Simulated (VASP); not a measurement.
# HgPd (P4/mmm) in VASP: a series of runs

The runs below take HgPd through single point, with PBEsol.

Everything below comes from runs of VASP 6.6.1. Logs are shortened: lines on timing, memory, paths and dates and some standing lists are left out, and cuts for length are marked.

## 1. The cell of the first run

It takes space group P4/mmm (No. 123, tetragonal). Conventional cell: a = 2.884 Å, b = 2.884 Å, c = 3.586 Å, α = 90.00°, β = 90.00°, γ = 90.00°. Within 3.6 Å of Hg (site symmetry 4/mmm) lie 8 Pd at 2.72 Å and 6 Hg at 2.88 to 3.59 Å. Pd (site symmetry 4/mmm) has 8 Hg at 2.72 Å and 6 Pd at 2.88 to 3.59 Å within 3.6 Å.

## 2. Single point, PBEsol (14.91 Å³/atom)

INCAR

```
SYSTEM = HgPd
PREC = Accurate ; ENCUT = 630
EDIFF = 1E-6 ; ISMEAR = 0
SIGMA = 0.1 ; LREAL = .FALSE.
LASPH = .TRUE. ; NELM = 120
ALGO = Normal ; ISIF = 2
LWAVE = .FALSE. ; LCHARG = .FALSE.
GGA = PS ; NBANDS = 26
GGA_COMPAT = .FALSE.
```

KPOINTS

```
regular mesh
0
G
  14 14 12
  0 0 0
```

POSCAR

```
HgPd
1.0
    2.8839226989      0.0000000000      0.0000000000
    0.0000000000      2.8839226989      0.0000000000
    0.0000000000      0.0000000000      3.5862434198
Hg Pd
1 1
Direct
    0.0000000000      0.0000000000      0.0000000000
    0.5000000000      0.5000000000      0.5000000000
```

Potentials or basis: VASP PAW PBE potentials, release 64 (Hg_sv_GW, Pd_sv_GW).

Launch:

```console
$ cat potpaw_PBE.64/Hg_sv_GW/POTCAR potpaw_PBE.64/Pd_sv_GW/POTCAR > POTCAR
$ mpirun -np 1 vasp_std > vasp.out
```

OUTCAR:

```text
SYSTEM = HgPd
   PREC = Accurate
   ENCUT = 630
   EDIFF = 1E-6
   ISMEAR = 0
   LREAL = .FALSE.
   LASPH = .TRUE.
   NELM = 120
   ISIF = 2
   GGA = PS

 ion  position               nearest neighbor table
   1  0.000  0.000  0.000-   2 2.72   2 2.72   2 2.72   2 2.72   2 2.72   2 2.72   2 2.72   2 2.72

   2  0.500  0.500  0.500-   1 2.72   1 2.72   1 2.72   1 2.72   1 2.72   1 2.72   1 2.72   1 2.72

  LATTYP: Found a simple tetragonal cell.
 ALAT       =     2.8839226989
 C/A-ratio  =     1.2435296623

  Lattice vectors:

 A1 = (   2.8839226989,   0.0000000000,   0.0000000000)
 A2 = (   0.0000000000,   2.8839226989,   0.0000000000)
 A3 = (   0.0000000000,   0.0000000000,   3.5862434198)

Analysis of symmetry for initial positions (statically):
=====================================================================
 Subroutine PRICEL returns:
 Original cell was already a primitive cell.

 Routine SETGRP: Setting up the symmetry group for a
 simple tetragonal supercell.

 Subroutine GETGRP returns: Found 16 space group operations
 (whereof 16 operations were pure point group operations)
 out of a pool of 16 trial point group operations.

The static configuration has the point symmetry D_4h.

Analysis of symmetry for dynamics (positions and initial velocities):
=====================================================================
 Subroutine PRICEL returns:
 Original cell was already a primitive cell.

 Routine SETGRP: Setting up the symmetry group for a
 simple tetragonal supercell.

 Subroutine GETGRP returns: Found 16 space group operations
 (whereof 16 operations were pure point group operations)
 out of a pool of 16 trial point group operations.

The dynamic configuration has the point symmetry D_4h.

 Subroutine INISYM returns: Found 16 space group operations
 (whereof 16 operations are pure point group operations),
 and found     1 'primitive' translations

----------------------------------------------------------------------------------------

                                     Primitive cell

  volume of cell :      29.8268

  direct lattice vectors                    reciprocal lattice vectors
     2.883922699  0.000000000  0.000000000     0.346749932  0.000000000  0.000000000
     0.000000000  2.883922699  0.000000000     0.000000000  0.346749932  0.000000000
     0.000000000  0.000000000  3.586243420     0.000000000  0.000000000  0.278843314

  length of vectors
[... 80 lines left out ...]
   ENCUT  =  630.0 eV  46.30 Ry    6.80 a.u.   5.90  5.90  7.34*2*pi/ulx,y,z
   NELM   =    120;   NELMIN=  2; NELMDL= -5     # of ELM steps
   EDIFF  = 0.1E-05   stopping-criterion for ELM
   LREAL  =      F    real-space projection
   EDIFFG = 0.1E-04   stopping-criterion for IOM
   NSW    =      0    number of steps for IOM
   IBRION =     -1    ionic relax: 0-MD 1-quasi-New 2-CG
   NFREE  =      0    steps in history (QN), initial steepest desc. (CG)
   ISIF   =      2    stress and relaxation
   ISYM   =      2    0-nonsym 1-usesym 2-fastsym
   POTIM  = 0.5000    time-step for ionic-motion
   TEBEG  =    0.0;   TEEND  =   0.0 temperature during run
   PSTRESS=    0.0 pullay stress
   NELECT =      38.0000    total number of electrons
   NUPDOWN=      -1.0000    fix difference up-down
   EMIN   =  10.00;   EMAX   =-10.00  energy-range for DOS
   EFERMI =   0.00;   METHOD = LEGACY
   ISMEAR =     0;   SIGMA  =   0.10  broadening in eV -4-tet -1-fermi 0-gaus
   EFERMI_NEDOS =   21; number of points for ismear=-14 and -15
   IALGO  =     38    algorithm
   IMIX   =      4    mixing-type and parameters
     AMIX     =   0.40;   BMIX     =  1.00
     AMIX_MAG =   1.60;   BMIX_MAG =  1.00
  volume/ion in A,a.u.               =      14.91       100.64
  Fermi-wavevector in a.u.,A,eV,Ry     =   1.774736  3.353764 42.854093  3.149687
  Thomas-Fermi vector in A             =   2.840670
   LORBIT       =      0    0 simple, 1 ext, 2 COOP (PROOUT), +10 PAW based schemes
   GGA     = PS    functional components
   LHFCALC =     F    Hartree Fock is set to
   AEXX    =    0.0000 exact exchange contribution
   IVDW    =     0    specifies the selected vdW correction
   LEPSILON=     F    determine dielectric tensor
   LRPA    =     F    only Hartree local field effects (RPA)
 non-spin polarized calculation
 Gauss-broadening in eV      SIGMA  =   0.10
  energy-cutoff  :      630.00
  volume of cell :       29.83
 maximum number of plane-waves:      1104
 NGX is ok and might be reduce to    24
   NGX = 11   NGY = 11   NGZ = 15

 number of electron      37.9999989 magnetization

 Free energy of the ion-electron system (eV)
  ---------------------------------------------------
  ext. energy  EPLUGINS =         0.00000000
  ---------------------------------------------------
  free energy    TOTEN  =        -5.28672168 eV

  energy without entropy =       -5.28511927  energy(sigma->0) =       -5.28592048

 E-fermi :  10.4781     XC(G=0): -14.0592

 val. band max:       10.4555510106   @ k =   0.5000   0.4286   0.0000
 cond. band min:      10.5011327048   @ k =   0.5000   0.0000   0.2500
 fundamental gap:      0.0455816943
 Fermi energy:        10.4781196277

 k-point     1 :       0.0000    0.0000    0.0000
  band No.  band energies     occupation
      1    -105.2775      2.00000
      2     -74.0561      2.00000
      3     -53.5628      2.00000
      4     -53.5577      2.00000
      5     -53.5577      2.00000
      6     -39.8843      2.00000
[... 685 lines left out ...]
     25      24.3426      0.00000
     26      25.2871      0.00000

 [... further k-points ...]

------------------------ aborting loop because EDIFF is reached ----------------------------------------

  FORCE on cell =-STRESS in cart. coord.  units (eV):
  Direction    XX          YY          ZZ          XY          YZ          ZX
  --------------------------------------------------------------------------------------
  -------------------------------------------------------------------------------------
  Total        5.0074258      5.0074258      5.0259272      0.0000000      0.0000000      0.0000000
  in kB      268.9788339    268.9788339    269.9726575      0.0000000      0.0000000      0.0000000
  external PRESSURE =     269.3101085 kB  Pullay stress =       0.0000000 kB

 VOLUME and BASIS-vectors are now :
 -----------------------------------------------------------------------------
  energy-cutoff  :      630.00
  volume of cell :       29.83
      direct lattice vectors                 reciprocal lattice vectors
     2.883922699  0.000000000  0.000000000     0.346749932  0.000000000  0.000000000
     0.000000000  2.883922699  0.000000000     0.000000000  0.346749932  0.000000000
     0.000000000  0.000000000  3.586243420     0.000000000  0.000000000  0.278843314

 POSITION                                       TOTAL-FORCE (eV/Angst)
 -----------------------------------------------------------------------------------
      0.00000      0.00000      0.00000         0.000000      0.000000      0.000000
      1.44196      1.44196      1.79312         0.000000      0.000000      0.000000
 -----------------------------------------------------------------------------------
    total drift:                                0.000000      0.000000     -0.000000

  FREE ENERGIE OF THE ION-ELECTRON SYSTEM (eV)
  ---------------------------------------------------
  free  energy   TOTEN  =        -5.2867216827 eV

  energy  without entropy=       -5.2851192692  energy(sigma->0) =       -5.28592048
```

OSZICAR:

```text
N       E                     dE             d eps       ncg     rms          rms(c)
DAV:   1     0.981033686016E+03    0.98103E+03   -0.24371E+04 13240   0.247E+03
DAV:   2     0.832955653623E+02   -0.89774E+03   -0.85834E+03 13104   0.950E+02
DAV:   3    -0.264560947380E+01   -0.85941E+02   -0.83984E+02 20070   0.314E+02
DAV:   4    -0.613033405191E+01   -0.34847E+01   -0.34735E+01 19034   0.808E+01
DAV:   5    -0.636394969869E+01   -0.23362E+00   -0.23359E+00 20510   0.174E+01    0.715E+01
DAV:   6    -0.547085445931E+01    0.89310E+00   -0.64995E+00 18420   0.382E+01    0.282E+01
DAV:   7    -0.544202595270E+01    0.28829E-01   -0.25366E+00 19668   0.339E+01    0.194E+01
DAV:   8    -0.528742761268E+01    0.15460E+00   -0.55334E-01 18770   0.129E+01    0.148E+00
DAV:   9    -0.528690166165E+01    0.52595E-03   -0.35326E-02 20910   0.291E+00    0.664E-01
DAV:  10    -0.528683801079E+01    0.63651E-04   -0.12725E-03 19274   0.425E-01    0.631E-01
DAV:  11    -0.528675229262E+01    0.85718E-04   -0.23750E-04 19380   0.333E-01    0.169E-01
DAV:  12    -0.528672069354E+01    0.31599E-04   -0.14751E-04 18518   0.193E-01    0.661E-02
DAV:  13    -0.528672172795E+01   -0.10344E-05   -0.69589E-06 17370   0.340E-02    0.340E-02
DAV:  14    -0.528672168267E+01    0.45285E-07   -0.11922E-06  7918   0.266E-02
   1 F= -.52867217E+01 E0= -.52859205E+01  d E =-.160241E-02
```

stdout:

```text
POSCAR found type information on POSCAR HgPd
 POSCAR found :  2 types and       2 ions
 scaLAPACK will be used
 -----------------------------------------------------------------------------
|                                                                             |
|                                                                             |
|     You enforced a specific xc type in the INCAR file but a different       |
|     I HOPE YOU KNOW WHAT YOU ARE DOING!                                     |
|                                                                             |
 -----------------------------------------------------------------------------

 LDA part: xc-table for (Slater+PW92), standard interpolation
 POSCAR, INCAR and KPOINTS ok, starting setup
 FFT: planning ... GRIDC
 FFT: planning ... GRID_SOFT
 FFT: planning ... GRID
 WAVECAR not read
 entering main loop
```

Wall time 2.1 min (1 thread of AMD EPYC 9R45 (Zen 5), shared host); peak memory 0.42 GiB.

Results:

```yaml
Free_energy: -5.2867 eV
Pressure: 26.9 GPa
Band_gap_on_the_k_mesh: zero (bands 19 and 20 overlap by 4.59 eV)
```

Caveat: the cell stands under pressure; the PAW data sets were made with another functional, which shifts forces and pressure a little; spin-orbit coupling is left out, which moves the levels of the heavy elements.

## 3. Single point, PBEsol (18.64 Å³/atom)

This run uses another cell than the first one, of 18.64 Å³/atom.

INCAR

```
SYSTEM = HgPd
PREC = Accurate ; ENCUT = 630
EDIFF = 1E-6 ; ISMEAR = 0
SIGMA = 0.1 ; LREAL = .FALSE.
LASPH = .TRUE. ; NELM = 120
ALGO = Normal ; ISIF = 2
LWAVE = .FALSE. ; LCHARG = .TRUE.
GGA = PS ; LELF = .TRUE.
LVHAR = .TRUE. ; NBANDS = 26
GGA_COMPAT = .FALSE.
```

KPOINTS

```
Automatic mesh
0
G
  14 14 12
  0 0 0
```

POSCAR

```
HgPd
1.0
    3.1066115530      0.0000000000      0.0000000000
    0.0000000000      3.1066115530      0.0000000000
    0.0000000000      0.0000000000      3.8631636153
Hg Pd
1 1
Direct
    0.0000000000      0.0000000000      0.0000000000
    0.5000000000      0.5000000000      0.5000000000
```

Potentials or basis: VASP PAW PBE potentials, release 64 (Hg_sv_GW, Pd_sv_GW).

Launch:

```console
$ cat potpaw_PBE.64/Hg_sv_GW/POTCAR potpaw_PBE.64/Pd_sv_GW/POTCAR > POTCAR
$ mpirun -np 1 vasp_std > vasp.out
```

Wall time 4 min (1 thread of Intel Xeon 6975P-C (Granite Rapids), shared host); peak memory 0.53 GiB.

It converged, with:

* Free energy: -5.4657 eV
* Pressure: -10.7 GPa
* Band gap on the k mesh: zero (bands 19 and 20 overlap by 3.40 eV)

Levels at points of the mesh, in eV from the Fermi level:
```
           k point  band 16  band 17  band 18  band 19  band 20  band 21  band 22  band 23
(0.00, 0.00, 0.00)    -2.50    -1.39    -1.39    -1.22     2.42     7.25     7.94     7.94
(0.50, 0.00, 0.00)    -3.09    -3.01    -2.12    -1.72     0.23     9.02     9.27    10.15
(0.50, 0.50, 0.00)    -1.60    -1.60    -0.73     0.21     0.21     2.65     5.82     9.61
(0.00, 0.00, 0.50)    -3.32    -2.06    -2.06    -1.72    -1.34    11.99    11.99    13.48
(0.50, 0.00, 0.50)    -1.56    -1.38    -1.23    -1.20    -0.56     1.53     3.94    13.10
(0.50, 0.50, 0.50)    -3.54    -1.51    -0.72     1.23     5.05     5.05     6.04     6.04
```

Caveat: the cell stands under tension; the PAW data sets were made with another functional, which shifts forces and pressure a little; spin-orbit coupling is left out, which moves the levels of the heavy elements.

The gap in the log of VASP goes by the Fermi energy; the results here count the filled bands.